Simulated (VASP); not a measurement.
# Li2Pt (P6/mmm) in VASP: a series of runs

Li2Pt is run at these levels: r2SCAN; tasks: relaxation of shape and atoms at fixed volume.

Everything below comes from runs of VASP 6.6.1. Logs are shortened: lines on timing, memory, paths and dates and some standing lists are left out, and cuts for length are marked.

### 1 The cell of the first run

The structure is hexagonal, space group P6/mmm (No. 191). The conventional cell has a = 4.225 Å, b = 4.225 Å, c = 2.673 Å, α = 90.00°, β = 90.00°, γ = 120.00°. Li (site symmetry -6m2) has 5 Li at 2.44 to 2.67 Å and 6 Pt at 2.78 Å within 3.2 Å. Pt (site symmetry 6/mmm) has 2 Pt at 2.67 Å and 12 Li at 2.78 Å within 3.5 Å.

### 2 Relaxation of shape and atoms at fixed volume, r2SCAN (13.77 Å³/atom)

POSCAR reads:

```
Li2Pt
1.0
    4.2245701579      0.0000000000      0.0000000000
   -2.1122850789      3.6585850768      0.0000000000
    0.0000000000      0.0000000000      2.6728719449
Li Pt
2 1
Direct
    0.3333333333      0.6666666667      0.5000000000
    0.6666666667      0.3333333333      0.5000000000
    0.0000000000      0.0000000000      0.0000000000
```

INCAR.step1 reads:

```
SYSTEM = Li2Pt
PREC = Accurate
ENCUT = 830
ISMEAR = 0
SIGMA = 0.1
LREAL = .False.
LASPH = .True.
NELM = 120
GGA = PE
ALGO = Normal
EDIFF = 1E-5
LWAVE = .True.
LCHARG = .False.
GGA_COMPAT = .False.
IBRION = 2
ISIF = 3
EDIFFG = -0.005
NELMIN = 4
NSW = 100
```

INCAR.step2 reads:

```
SYSTEM = Li2Pt
PREC = Accurate
ENCUT = 830
EDIFF = 1E-7
ISMEAR = 0
SIGMA = 0.1
LREAL = .False.
LASPH = .True.
NELM = 120
ALGO = Normal
ISIF = 4
LWAVE = .False.
LCHARG = .False.
METAGGA = R2SCAN
LMIXTAU = .True.
IBRION = 2
NSW = 50
EDIFFG = -0.01
ISTART = 1
GGA_COMPAT = .False.
NELMIN = 4
```

KPOINTS reads:

```
regular mesh
0
Gamma
  12 12 16
  0 0 0
```

Potentials or basis: VASP PAW PBE potentials, release 64 (Li_sv, Pt).

The run is started by

```console
cat potpaw_PBE.64/Li_sv/POTCAR potpaw_PBE.64/Pt/POTCAR > POTCAR
cp INCAR.step1 INCAR
mpirun -np 1 vasp_std > vasp.out
cp INCAR.step2 INCAR
mpirun -np 1 vasp_std > vasp.out
```

OUTCAR:

```text
SYSTEM = Li2Pt
   PREC = Accurate
   ENCUT = 830
   EDIFF = 1E-7
   ISMEAR = 0
   LREAL = .False.
   LASPH = .True.
   NELM = 120
   ISIF = 4
   METAGGA = R2SCAN
   IBRION = 2
   NSW = 50
   EDIFFG = -0.01
   ISTART = 1
   NELMIN = 4

 ion  position               nearest neighbor table
   1  0.333  0.667  0.500-   2 2.44   2 2.44   2 2.44   3 2.78   3 2.78   3 2.78   3 2.78   3 2.78
                             3 2.78
   2  0.667  0.333  0.500-   1 2.44   1 2.44   1 2.44   3 2.78   3 2.78   3 2.78   3 2.78   3 2.78
                             3 2.78
   3  0.000  0.000  0.000-   1 2.78   2 2.78   1 2.78   2 2.78   1 2.78   1 2.78   2 2.78   2 2.78
                             2 2.78   2 2.78   1 2.78   1 2.78

  LATTYP: Found a hexagonal cell.
 ALAT       =     4.2245701579
 C/A-ratio  =     0.6326967822

  Lattice vectors:

 A1 = (   4.2245701579,   0.0000000000,   0.0000000000)
 A2 = (  -2.1122850789,   3.6585850768,   0.0000000000)
 A3 = (   0.0000000000,   0.0000000000,   2.6728719449)

Analysis of symmetry for initial positions (statically):
=====================================================================
 Subroutine PRICEL returns:
 Original cell was already a primitive cell.

 Routine SETGRP: Setting up the symmetry group for a
 hexagonal supercell.

 Subroutine GETGRP returns: Found 24 space group operations
 (whereof 24 operations were pure point group operations)
 out of a pool of 24 trial point group operations.

The static configuration has the point symmetry D_6h.

Analysis of symmetry for dynamics (positions and initial velocities):
=====================================================================
 Subroutine PRICEL returns:
 Original cell was already a primitive cell.

 Routine SETGRP: Setting up the symmetry group for a
 hexagonal supercell.

 Subroutine GETGRP returns: Found 24 space group operations
 (whereof 24 operations were pure point group operations)
 out of a pool of 24 trial point group operations.

The dynamic configuration has the point symmetry D_6h.

 Subroutine INISYM returns: Found 24 space group operations
 (whereof 24 operations are pure point group operations),
 and found     1 'primitive' translations

----------------------------------------------------------------------------------------

                                     Primitive cell

  volume of cell :      41.3118

  direct lattice vectors                    reciprocal lattice vectors
     4.224570158  0.000000000  0.000000000     0.236710473  0.136664855  0.000000000
    -2.112285079  3.658585077  0.000000000     0.000000000  0.273329711  0.000000000
     0.000000000  0.000000000  2.672871945     0.000000000  0.000000000  0.374129409

  length of vectors
     4.224570158  4.224570158  2.672871945     0.273329711  0.273329711  0.374129409

  position of ions in fractional coordinates (direct lattice)
     0.333333333  0.666666667  0.500000000
     0.666666667  0.333333333  0.500000000
     0.000000000  0.000000000  0.000000000

  ion indices of the primitive-cell ions
   primitive index   ion index
                 1           1
                 2           2
                 3           3

----------------------------------------------------------------------------------------

 KPOINTS: regular mesh

Automatic generation of k-mesh.
 Grid dimensions read from file:
 generate k-points for:   12   12   16

 Generating k-lattice:

  Cartesian coordinates                     Fractional coordinates (reciprocal lattice)
     0.019725873  0.011388738  0.000000000     0.083333333  0.000000000  0.000000000
     0.000000000  0.022777476  0.000000000     0.000000000  0.083333333  0.000000000
     0.000000000  0.000000000  0.023383088     0.000000000  0.000000000  0.062500000

  Length of vectors
     0.022777476  0.022777476  0.023383088

  Shift w.r.t. Gamma in fractional coordinates (k-lattice)
     0.000000000  0.000000000  0.000000000

 Subroutine IBZKPT returns following result:
 ===========================================

 Found    171 irreducible k-points:

 Following reciprocal coordinates:
            Coordinates               Weight
  0.000000  0.000000  0.000000      1.000000
  0.083333  0.000000  0.000000      6.000000
  0.166667  0.000000  0.000000      6.000000
  0.250000 -0.000000  0.000000      6.000000
  0.333333  0.000000  0.000000      6.000000
  0.416667  0.000000  0.000000      6.000000
[... 16 lines left out ...]
  0.250000 -0.000000  0.062500     12.000000
  0.333333  0.000000  0.062500     12.000000
 [... further k-points ...]
   k-points           NKPTS =    171   k-points in BZ     NKDIM =    171   number of bands    NBANDS=     12
   number of dos      NEDOS =    301   number of ions     NIONS =      3
   total plane-waves  NPLWV =  44800
   dimension x,y,z NGX =    40 NGY =   40 NGZ =   28
   dimension x,y,z NGXF=    80 NGYF=   80 NGZF=   56
   ions per type =               2   1
   NGX,Y,Z   is equivalent  to a cutoff of  15.74, 15.74, 17.42 a.u.
   NGXF,Y,Z  is equivalent  to a cutoff of  31.48, 31.48, 34.83 a.u.
 SYSTEM =  Li2Pt
   PREC   = accura    normal or accurate (medium, high low for compatibility)
   ISTART =      1    job   : 0-new  1-cont  2-samecut
   ICHARG =      0    charge: 1-file 2-atom 10-const
   ISPIN  =      1    spin polarized calculation?
   LNONCOLLINEAR =      F non collinear calculations
   LSORBIT =      F    spin-orbit coupling
   LASPH  =      T    aspherical Exc in radial PAW
   ENCUT  =  830.0 eV  61.00 Ry    7.81 a.u.   9.92  9.92  6.28*2*pi/ulx,y,z
   NELM   =    120;   NELMIN=  4; NELMDL=  0     # of ELM steps
   EDIFF  = 0.1E-06   stopping-criterion for ELM
   LREAL  =      F    real-space projection
   EDIFFG = -.1E-01   stopping-criterion for IOM
   NSW    =     50    number of steps for IOM
   IBRION =      2    ionic relax: 0-MD 1-quasi-New 2-CG
   NFREE  =      1    steps in history (QN), initial steepest desc. (CG)
   ISIF   =      4    stress and relaxation
   ISYM   =      2    0-nonsym 1-usesym 2-fastsym
   POTIM  = 0.5000    time-step for ionic-motion
   TEBEG  =    0.0;   TEEND  =   0.0 temperature during run
   PSTRESS=    0.0 pullay stress
   NELECT =      16.0000    total number of electrons
   NUPDOWN=      -1.0000    fix difference up-down
   EMIN   =  10.00;   EMAX   =-10.00  energy-range for DOS
   EFERMI =   0.00;   METHOD = LEGACY
   ISMEAR =     0;   SIGMA  =   0.10  broadening in eV -4-tet -1-fermi 0-gaus
   EFERMI_NEDOS =   21; number of points for ismear=-14 and -15
   IALGO  =     38    algorithm
   IMIX   =      4    mixing-type and parameters
     AMIX     =   0.40;   BMIX     =  1.00
     AMIX_MAG =   1.60;   BMIX_MAG =  1.00
  volume/ion in A,a.u.               =      13.77        92.93
  Fermi-wavevector in a.u.,A,eV,Ry     =   1.193320  2.255048 19.374864  1.424012
  Thomas-Fermi vector in A             =   2.329337
   LORBIT       =      0    0 simple, 1 ext, 2 COOP (PROOUT), +10 PAW based schemes
   METAGGA = R2SCAN    functional components
   LHFCALC =     F    Hartree Fock is set to
   AEXX    =    0.0000 exact exchange contribution
   IVDW    =     0    specifies the selected vdW correction
   LEPSILON=     F    determine dielectric tensor
   LRPA    =     F    only Hartree local field effects (RPA)
 conjugate gradient relaxation of ions
 non-spin polarized calculation
 Gauss-broadening in eV      SIGMA  =   0.10
  energy-cutoff  :      830.00
  volume of cell :       41.31
 maximum number of plane-waves:      2264
 NGX is ok and might be reduce to    40
   NGX = 19   NGY = 19   NGZ = 13

--------------------------------------- Ionic step        1  -------------------------------------------

 number of electron      15.9999998 magnetization

 Free energy of the ion-electron system (eV)
  ---------------------------------------------------
  ext. energy  EPLUGINS =         0.00000000
  ---------------------------------------------------
  free energy    TOTEN  =       -57.99930478 eV

  energy without entropy =      -57.99645894  energy(sigma->0) =      -57.99788186

------------------------ aborting loop because EDIFF is reached ----------------------------------------

  FORCE on cell =-STRESS in cart. coord.  units (eV):
  Direction    XX          YY          ZZ          XY          YZ          ZX
  --------------------------------------------------------------------------------------
  -------------------------------------------------------------------------------------
  Total       -0.5414099     -0.5414099     -0.8997074     -0.0000000     -0.0000000      0.0000000
  in kB      -20.9972745    -20.9972745    -34.8929782     -0.0000000     -0.0000000      0.0000000
  external PRESSURE =     -25.6291757 kB  Pullay stress =       0.0000000 kB
[... 59 lines left out ...]
  energy  without entropy=      -57.9974756415  energy(sigma->0) =      -57.99884745

--------------------------------------- Ionic step        3  -------------------------------------------

 number of electron      15.9999998 magnetization

 Free energy of the ion-electron system (eV)
  ---------------------------------------------------
  ext. energy  EPLUGINS =         0.00000000
  ---------------------------------------------------
  free energy    TOTEN  =       -58.00030167 eV

  energy without entropy =      -57.99757481  energy(sigma->0) =      -57.99893824

 E-fermi :   5.0122     XC(G=0): -10.8097

 val. band max:        5.0017831192   @ k =   0.5000  -0.0000   0.2500
 cond. band min:       5.0132481650   @ k =   0.3333   0.0000   0.0625
 fundamental gap:      0.0114650458
 Fermi energy:         5.0122168973

 k-point     1 :       0.0000    0.0000    0.0000
  band No.  band energies     occupation
      1     -42.5129      2.00000
      2     -42.4218      2.00000
      3      -2.0038      2.00000
      4       0.3871      2.00000
      5       1.4969      2.00000
      6       1.4969      2.00000
      7       4.2616      2.00000
      8       4.2616      2.00000
      9       8.7288      0.00000
     10       8.7288      0.00000
     11      11.7567      0.00000
     12      11.7567      0.00000
[... 331 lines left out ...]
 k-point    24 :       0.3333    0.0000    0.0625
  band No.  band energies     occupation
      1     -42.4922      2.00000
      2     -42.4401      2.00000
      3      -1.3383      2.00000
      4       0.8318      2.00000
      5       1.7164      2.00000
      6       2.1934      2.00000
      7       3.7770      2.00000
      8       3.9502      2.00000
      9       5.0132      0.98836
     10       6.5133      0.00000
     11      12.8257      0.00000
     12      15.6787      0.00000

 [... further k-points ...]

------------------------ aborting loop because EDIFF is reached ----------------------------------------

  FORCE on cell =-STRESS in cart. coord.  units (eV):
  Direction    XX          YY          ZZ          XY          YZ          ZX
  --------------------------------------------------------------------------------------
  -------------------------------------------------------------------------------------
  Total       -0.5986445     -0.5986445     -0.6238937     -0.0000000      0.0000000      0.0000000
  in kB      -23.2169809    -23.2169809    -24.1962114     -0.0000000      0.0000000      0.0000000
  external PRESSURE =     -23.5433911 kB  Pullay stress =       0.0000000 kB
[... 18 lines left out ...]
  FREE ENERGIE OF THE ION-ELECTRON SYSTEM (eV)
  ---------------------------------------------------
  free  energy   TOTEN  =       -58.0003016689 eV

  energy  without entropy=      -57.9975748083  energy(sigma->0) =      -57.99893824

 reached required accuracy - stopping structural energy minimisation
```

It took 18 min on 1 thread of Intel Xeon Platinum 8488C (Sapphire Rapids), shared host; peak memory 0.36 GiB.

Results:

```yaml
Free_energy: -58.0003 eV
Energy_gained_by_relaxing: 0.3 meV/atom
Ionic_steps: 3
Pressure_after_relaxing: -2.4 GPa
Band_gap_on_the_k_mesh: zero (bands 8 and 9 overlap by 2.01 eV)
```

The path:
```tsv
step	energy change (eV)	largest force (eV/Å)	pressure (GPa)	volume (Å³)
1	0.0000	0.0000	-2.56	41.31
2	-0.0009	0.0000	-2.38	41.31
3	-0.0010	0.0000	-2.35	41.31
```

Final structure:
```cif
data_structure
_symmetry_space_group_name_H-M 'P 1'
_symmetry_Int_Tables_number 1
_cell_length_a 4.2347
_cell_length_b 4.2347
_cell_length_c 2.6601
_cell_angle_alpha 90.000
_cell_angle_beta 90.000
_cell_angle_gamma 120.000
_cell_volume 41.31
loop_
_atom_site_label
_atom_site_type_symbol
_atom_site_fract_x
_atom_site_fract_y
_atom_site_fract_z
_atom_site_occupancy
Li1 Li 0.33333 0.66667 0.50000 1
Li2 Li 0.66667 0.33333 0.50000 1
Pt1 Pt 0.00000 0.00000 0.00000 1
```

Levels at points of the mesh, in eV from the Fermi level:
```csv
k point,band 4,band 5,band 6,band 7,band 8,band 9,band 10,band 11,band 12
"(0.00, 0.00, 0.00)",-4.63,-3.52,-3.52,-0.75,-0.75,3.72,3.72,6.74,6.74
"(0.50, 0.00, 0.00)",-4.09,-2.53,-2.51,-2.05,-0.86,-0.77,0.50,7.86,12.50
"(0.00, 0.00, 0.50)",-4.03,-4.03,-2.33,-2.33,0.55,2.97,7.21,7.21,7.94
"(0.50, 0.00, 0.50)",-4.24,-3.00,-1.85,-1.42,0.64,1.12,4.49,7.27,8.31
```

Caveat: the PAW data sets were made with another functional, which shifts forces and pressure a little; spin-orbit coupling is left out, which moves the levels of the heavy elements.

### 3 Relaxation of shape and atoms at fixed volume, r2SCAN (14.17 Å³/atom)

This run uses another cell than the first one, of 14.17 Å³/atom.

POSCAR reads:

```
Li2Pt
1.0
    4.2771106592      0.0000000000      0.0000000000
   -2.1385553296      3.7040864857      0.0000000000
    0.0000000000      0.0000000000      2.6835573043
Li Pt
2 1
Direct
    0.3333333333      0.6666666667      0.5000000000
    0.6666666667      0.3333333333      0.5000000000
    0.0000000000      0.0000000000      0.0000000000
```

INCAR.step1 reads:

```
PREC = Accurate
ENCUT = 830
ISMEAR = 0
SIGMA = 0.1
LREAL = F
LASPH = T
NELM = 120
GGA = PE
ALGO = Normal
EDIFF = 1E-5
LWAVE = T
LCHARG = F
GGA_COMPAT = F
IBRION = 2
ISIF = 3
EDIFFG = -0.005
NELMIN = 4
NSW = 100
```

INCAR.step2 reads:

```
PREC = Accurate
ENCUT = 830
EDIFF = 1E-7
ISMEAR = 0
SIGMA = 0.1
LREAL = F
LASPH = T
NELM = 120
ALGO = Normal
ISIF = 4
LWAVE = F
LCHARG = F
METAGGA = R2SCAN
LMIXTAU = T
IBRION = 2
NSW = 50
EDIFFG = -0.01
ISTART = 1
GGA_COMPAT = F
NELMIN = 4
```

KPOINTS reads:

```
regular mesh
0
Gamma
  12 12 16
```

Potentials or basis: VASP PAW PBE potentials, release 64 (Li_sv, Pt).

The run is started by

```console
cat potpaw_PBE.64/Li_sv/POTCAR potpaw_PBE.64/Pt/POTCAR > POTCAR
cp INCAR.step1 INCAR
mpirun -np 1 vasp_std > vasp.out
cp INCAR.step2 INCAR
mpirun -np 1 vasp_std > vasp.out
```

It took 38 min on 1 thread of Oxide Virtual Turin-like, shared host; peak memory 0.34 GiB.

Results (log left out):

* Free energy: -57.9776 eV
* Energy gained by relaxing: 0.3 meV/atom
* Ionic steps: 3
* Pressure after relaxing: -4.1 GPa
* Band gap on the k mesh: zero (bands 8 and 9 overlap by 2.02 eV)

Stress tensor (GPa, compression positive):
```
-4.04  0.00  0.00
 0.00 -4.04  0.00
 0.00  0.00 -4.20
```

The path:
| step | energy change (eV) | largest force (eV/Å) | pressure (GPa) | volume (Å³) |
| --- | --- | --- | --- | --- |
| 1 | 0.0000 | 0.0000 | -4.25 | 42.52 |
| 2 | -0.0007 | 0.0000 | -4.14 | 42.52 |
| 3 | -0.0008 | 0.0000 | -4.09 | 42.52 |

Final structure:
```yaml
crystal:
  lattice:
    - [4.28565, 0.00000, 0.00000]
    - [-2.14282, 3.71148, 0.00000]
    - [0.00000, 0.00000, 2.67288]
  atoms:
    - { symbol: Li, position: [0.33333, 0.66667, 0.50000] }
    - { symbol: Li, position: [0.66667, 0.33333, 0.50000] }
    - { symbol: Pt, position: [0.00000, 0.00000, 0.00000] }
```

Levels at points of the mesh, in eV from the Fermi level:
| k point | band 6 | band 7 | band 8 | band 9 | band 10 | band 11 |
| --- | --- | --- | --- | --- | --- | --- |
| (0.00, 0.00, 0.00) | -3.41 | -0.72 | -0.72 | 3.62 | 3.62 | 6.57 |
| (0.50, 0.00, 0.00) | -2.45 | -2.03 | -0.82 | -0.74 | 0.51 | 7.57 |
| (0.00, 0.00, 0.50) | -2.25 | -2.25 | 0.57 | 2.92 | 7.17 | 7.17 |
| (0.50, 0.00, 0.50) | -1.80 | -1.40 | 0.70 | 1.15 | 4.40 | 7.18 |

Caveat: the PAW data sets were made with another functional, which shifts forces and pressure a little; spin-orbit coupling is left out, which moves the levels of the heavy elements.

The gap in the log of VASP goes by the Fermi energy; the results here count the filled bands.